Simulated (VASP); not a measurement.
# WS in VASP: further runs, part 2 of 2

VASP 6.6.1. Earlier steps stand in the parts before.

## Step 4: Relaxation of the atoms, PBEsol

INCAR reads:

```
SYSTEM = WS
ALGO = Normal
DIPOL = 0.5 0.5 0.500
EDIFF = 1E-6
EDIFFG = -0.02
ENCUT = 520
GGA = PS
IBRION = 2
IDIPOL = 3
ISIF = 2
ISMEAR = 0
LASPH = .TRUE.
LCHARG = .FALSE.
LDIPOL = .TRUE.
LREAL = .FALSE.
LWAVE = .FALSE.
NELM = 100
NSW = 80
PREC = Accurate
SIGMA = 0.05
```

KPOINTS reads:

```
k-points
0
G
  9 9 1
  0 0 0
```

POSCAR reads:

```
WS
1.0
    3.1476068030      0.0000000000      0.0000000000
   -1.5738034015      2.7259074525      0.0000000000
    0.0000000000      0.0000000000     21.3704647731
W S
2 2
Direct
    0.6666666667      0.3333333333      0.3509516559
    0.3333333333      0.6666666667      0.6490483441
    0.3333333333      0.6666666667      0.4242547148
    0.0000000000      0.0000000000      0.5757284793
```

Potentials or basis: VASP PAW PBE potentials, release 64 (W_sv, S).

Started as:

```bash
cat potpaw_PBE.64/W_sv/POTCAR potpaw_PBE.64/S/POTCAR > POTCAR
mpirun -np 1 vasp_std > vasp.out
```

OUTCAR:

```text
SYSTEM = WS
   EDIFF = 1E-6
   EDIFFG = -0.02
   ENCUT = 520
   GGA = PS
   IBRION = 2
   ISIF = 2
   ISMEAR = 0
   LASPH = .TRUE.
   LREAL = .FALSE.
   NELM = 100
   NSW = 80
   PREC = Accurate

 ion  position               nearest neighbor table
   1  0.667  0.333  0.351-   3 2.40   3 2.40   3 2.40
   2  0.333  0.667  0.649-   4 2.40   4 2.40   4 2.40
   3  0.333  0.667  0.424-   1 2.40   1 2.40   1 2.40
   4  0.000  0.000  0.576-   2 2.40   2 2.40   2 2.40

  LATTYP: Found a hexagonal cell.
 ALAT       =     3.1476068030
 C/A-ratio  =     6.7894327693

  Lattice vectors:

 A1 = (   3.1476068030,   0.0000000000,   0.0000000000)
 A2 = (  -1.5738034015,   2.7259074525,   0.0000000000)
 A3 = (   0.0000000000,   0.0000000000,  21.3704647731)

Analysis of symmetry for initial positions (statically):
=====================================================================
 Subroutine PRICEL returns:
 Original cell was already a primitive cell.

 Routine SETGRP: Setting up the symmetry group for a
 hexagonal supercell.

 Subroutine GETGRP returns: Found  6 space group operations
 (whereof  6 operations were pure point group operations)
 out of a pool of 24 trial point group operations.

The static configuration has the point symmetry C_3v.

Analysis of symmetry for dynamics (positions and initial velocities):
=====================================================================
 Subroutine PRICEL returns:
 Original cell was already a primitive cell.

 Routine SETGRP: Setting up the symmetry group for a
 hexagonal supercell.

 Subroutine GETGRP returns: Found  6 space group operations
 (whereof  6 operations were pure point group operations)
 out of a pool of 24 trial point group operations.
[... 139 lines left out ...]
  ---------------------------------------------------
  free energy    TOTEN  =       -34.35781419 eV

  energy without entropy =      -34.35699030  energy(sigma->0) =      -34.35740225

------------------------ aborting loop because EDIFF is reached ----------------------------------------

  FORCE on cell =-STRESS in cart. coord.  units (eV):
  Direction    XX          YY          ZZ          XY          YZ          ZX
  --------------------------------------------------------------------------------------
  -------------------------------------------------------------------------------------
  Total      -11.4599379    -11.4599379     -2.6531686      0.0000000      0.0000000     -0.0000000
  in kB     -100.1353215   -100.1353215    -23.1830129      0.0000000      0.0000000     -0.0000000
  external PRESSURE =     -74.4845519 kB  Pullay stress =       0.0000000 kB
[... 95 lines left out ...]
  FREE ENERGIE OF THE ION-ELECTRON SYSTEM (eV)
  ---------------------------------------------------
  free  energy   TOTEN  =       -34.3995540303 eV

  energy  without entropy=      -34.3973085801  energy(sigma->0) =      -34.39843131

 vacuum level on the upper side and lower side of the slab       (xc-potential included)        -0.028         0.003

 dipolmoment           0.000000      0.000000      0.000857 electrons x Angstroem

[... ionic steps 4 to 25 ...]

--------------------------------------- Ionic step       26  -------------------------------------------

 number of electron      39.9999994 magnetization

------------------------ aborting loop because EDIFF is reached ----------------------------------------
[... 71 lines left out ...]
--------------------------------------- Ionic step       28  -------------------------------------------

 number of electron      39.9999994 magnetization

 dipolmoment           0.000000      0.000000     -0.000668 electrons x Angstroem

 Free energy of the ion-electron system (eV)
  ---------------------------------------------------
  ext. energy  EPLUGINS =         0.00000000
  ---------------------------------------------------
  free energy    TOTEN  =       -34.42242607 eV

  energy without entropy =      -34.42091644  energy(sigma->0) =      -34.42167126

 E-fermi :   0.3095     XC(G=0):  -5.4201

 val. band max:        0.2279070955   @ k =   0.1111   0.1111   0.0000
 cond. band min:       0.3422600989   @ k =   0.1111   0.0000   0.0000
 fundamental gap:      0.1143530034
 Fermi energy:         0.3094892105

 k-point     1 :       0.0000    0.0000    0.0000
  band No.  band energies     occupation
      1     -74.1095      2.00000
      2     -74.0812      2.00000
      3     -38.4127      2.00000
      4     -38.3811      2.00000
      5     -38.0737      2.00000
      6     -38.0737      2.00000
[... 313 lines left out ...]
     23       2.0900      0.00000
     24       2.2291      0.00000

------------------------ aborting loop because EDIFF is reached ----------------------------------------

 vacuum level on the upper side and lower side of the slab       (xc-potential included)        -0.127        -0.107

  FORCE on cell =-STRESS in cart. coord.  units (eV):
  Direction    XX          YY          ZZ          XY          YZ          ZX
  --------------------------------------------------------------------------------------
  -------------------------------------------------------------------------------------
  Total       -9.4317658     -9.4317658     -0.0410088      0.0000000     -0.0000000     -0.0000000
  in kB      -82.4134402    -82.4134402     -0.3583293      0.0000000     -0.0000000     -0.0000000
  external PRESSURE =     -55.0617365 kB  Pullay stress =       0.0000000 kB
[... 19 lines left out ...]
  FREE ENERGIE OF THE ION-ELECTRON SYSTEM (eV)
  ---------------------------------------------------
  free  energy   TOTEN  =       -34.4224260744 eV

  energy  without entropy=      -34.4209164421  energy(sigma->0) =      -34.42167126

 reached required accuracy - stopping structural energy minimisation

 vacuum level on the upper side and lower side of the slab         4.858         4.878
```

It took 19 min on 1 thread of Intel Xeon Platinum 8259CL at 2.50GHz (Skylake/Cascade Lake), shared host; peak memory 0.31 GiB.

What came out:

* Free energy: -34.4224 eV
* Energy gained by relaxing: 16.2 meV/atom
* Ionic steps: 28
* Band gap on the k mesh: zero (bands 20 and 21 overlap by 0.20 eV)

Forces in eV/Å, atoms in the order of the input:
```
W    0.000  0.000  0.002
W    0.000  0.000  0.002
S    0.000  0.000 -0.003
S    0.000  0.000 -0.001
```

Step by step:
```
step  energy change (eV)  largest force (eV/Å)  pressure (GPa)
   1              0.0000                0.8240           -7.45
   2             -0.0301                0.4417           -5.18
   3             -0.0417                0.0446           -5.98
   4             -0.0418                0.0252           -6.01
   5             -0.0417                0.0388           -6.04
   6             -0.0418                0.0377           -6.03
   7             -0.0421                0.0421           -6.03
   8             -0.0427                0.0508           -6.03
   9             -0.0438                0.0699           -6.01
  10             -0.0461                0.1142           -5.96
  11             -0.0510                0.2104           -5.89
  12             -0.0588                0.3437           -5.71
  13             -0.0581                0.3792           -5.57
  14             -0.0591                0.3538           -5.66
  15             -0.0591                0.3527           -5.66
  16             -0.0593                0.3475           -5.66
  17             -0.0596                0.3383           -5.65
  18             -0.0602                0.3185           -5.63
  19             -0.0611                0.2797           -5.59
  20             -0.0622                0.2150           -5.50
  21             -0.0608                0.1766           -5.32
  22             -0.0623                0.1881           -5.46
  23             -0.0628                0.1730           -5.47
  24             -0.0638                0.1263           -5.50
  25             -0.0646                0.0336           -5.56
  26             -0.0646                0.0380           -5.55
  27             -0.0646                0.0238           -5.53
  28             -0.0646                0.0030           -5.51
```

Final structure:
```
W S
1.0
     3.14761    0.00000    0.00000
    -1.57380    2.72591    0.00000
     0.00000    0.00000   21.37046
W S
2 2
Direct
  0.66667 0.33333 0.36358
  0.33333 0.66667 0.63643
  0.33333 0.66667 0.43370
  0.00000 0.00000 0.56627
```

Caveat: the PAW data sets were made with another functional, which shifts forces and pressure a little; spin-orbit coupling is left out, which moves the levels of the heavy elements.

## Step 5: Summary

| task | cell | gap on the mesh (eV) | largest force (eV/Å) |
| --- | --- | --- | --- |
| single point | as given, atomic positions A | 0.08 | 0.82 |
| single point | as given, atomic positions B | none | 0.02 |
| relaxation of the atoms | atoms relaxed, atomic positions A | none | - |

Alike in all rows: level PBEsol; potentials or basis VASP PAW PBE potentials, release 64 (W_sv, S); no spin polarisation; k mesh 9 × 9 × 1; cutoff (eV) 520; smearing gaussian 0.05 eV.

Caveats: the PAW data sets were made with another functional, which shifts forces and pressure a little; spin-orbit coupling is left out, which moves the levels of the heavy elements.

Total energies depend on the potentials used, so only differences within one code and one set of settings carry meaning.

The gap in the log of VASP goes by the Fermi energy; the results here count the filled bands.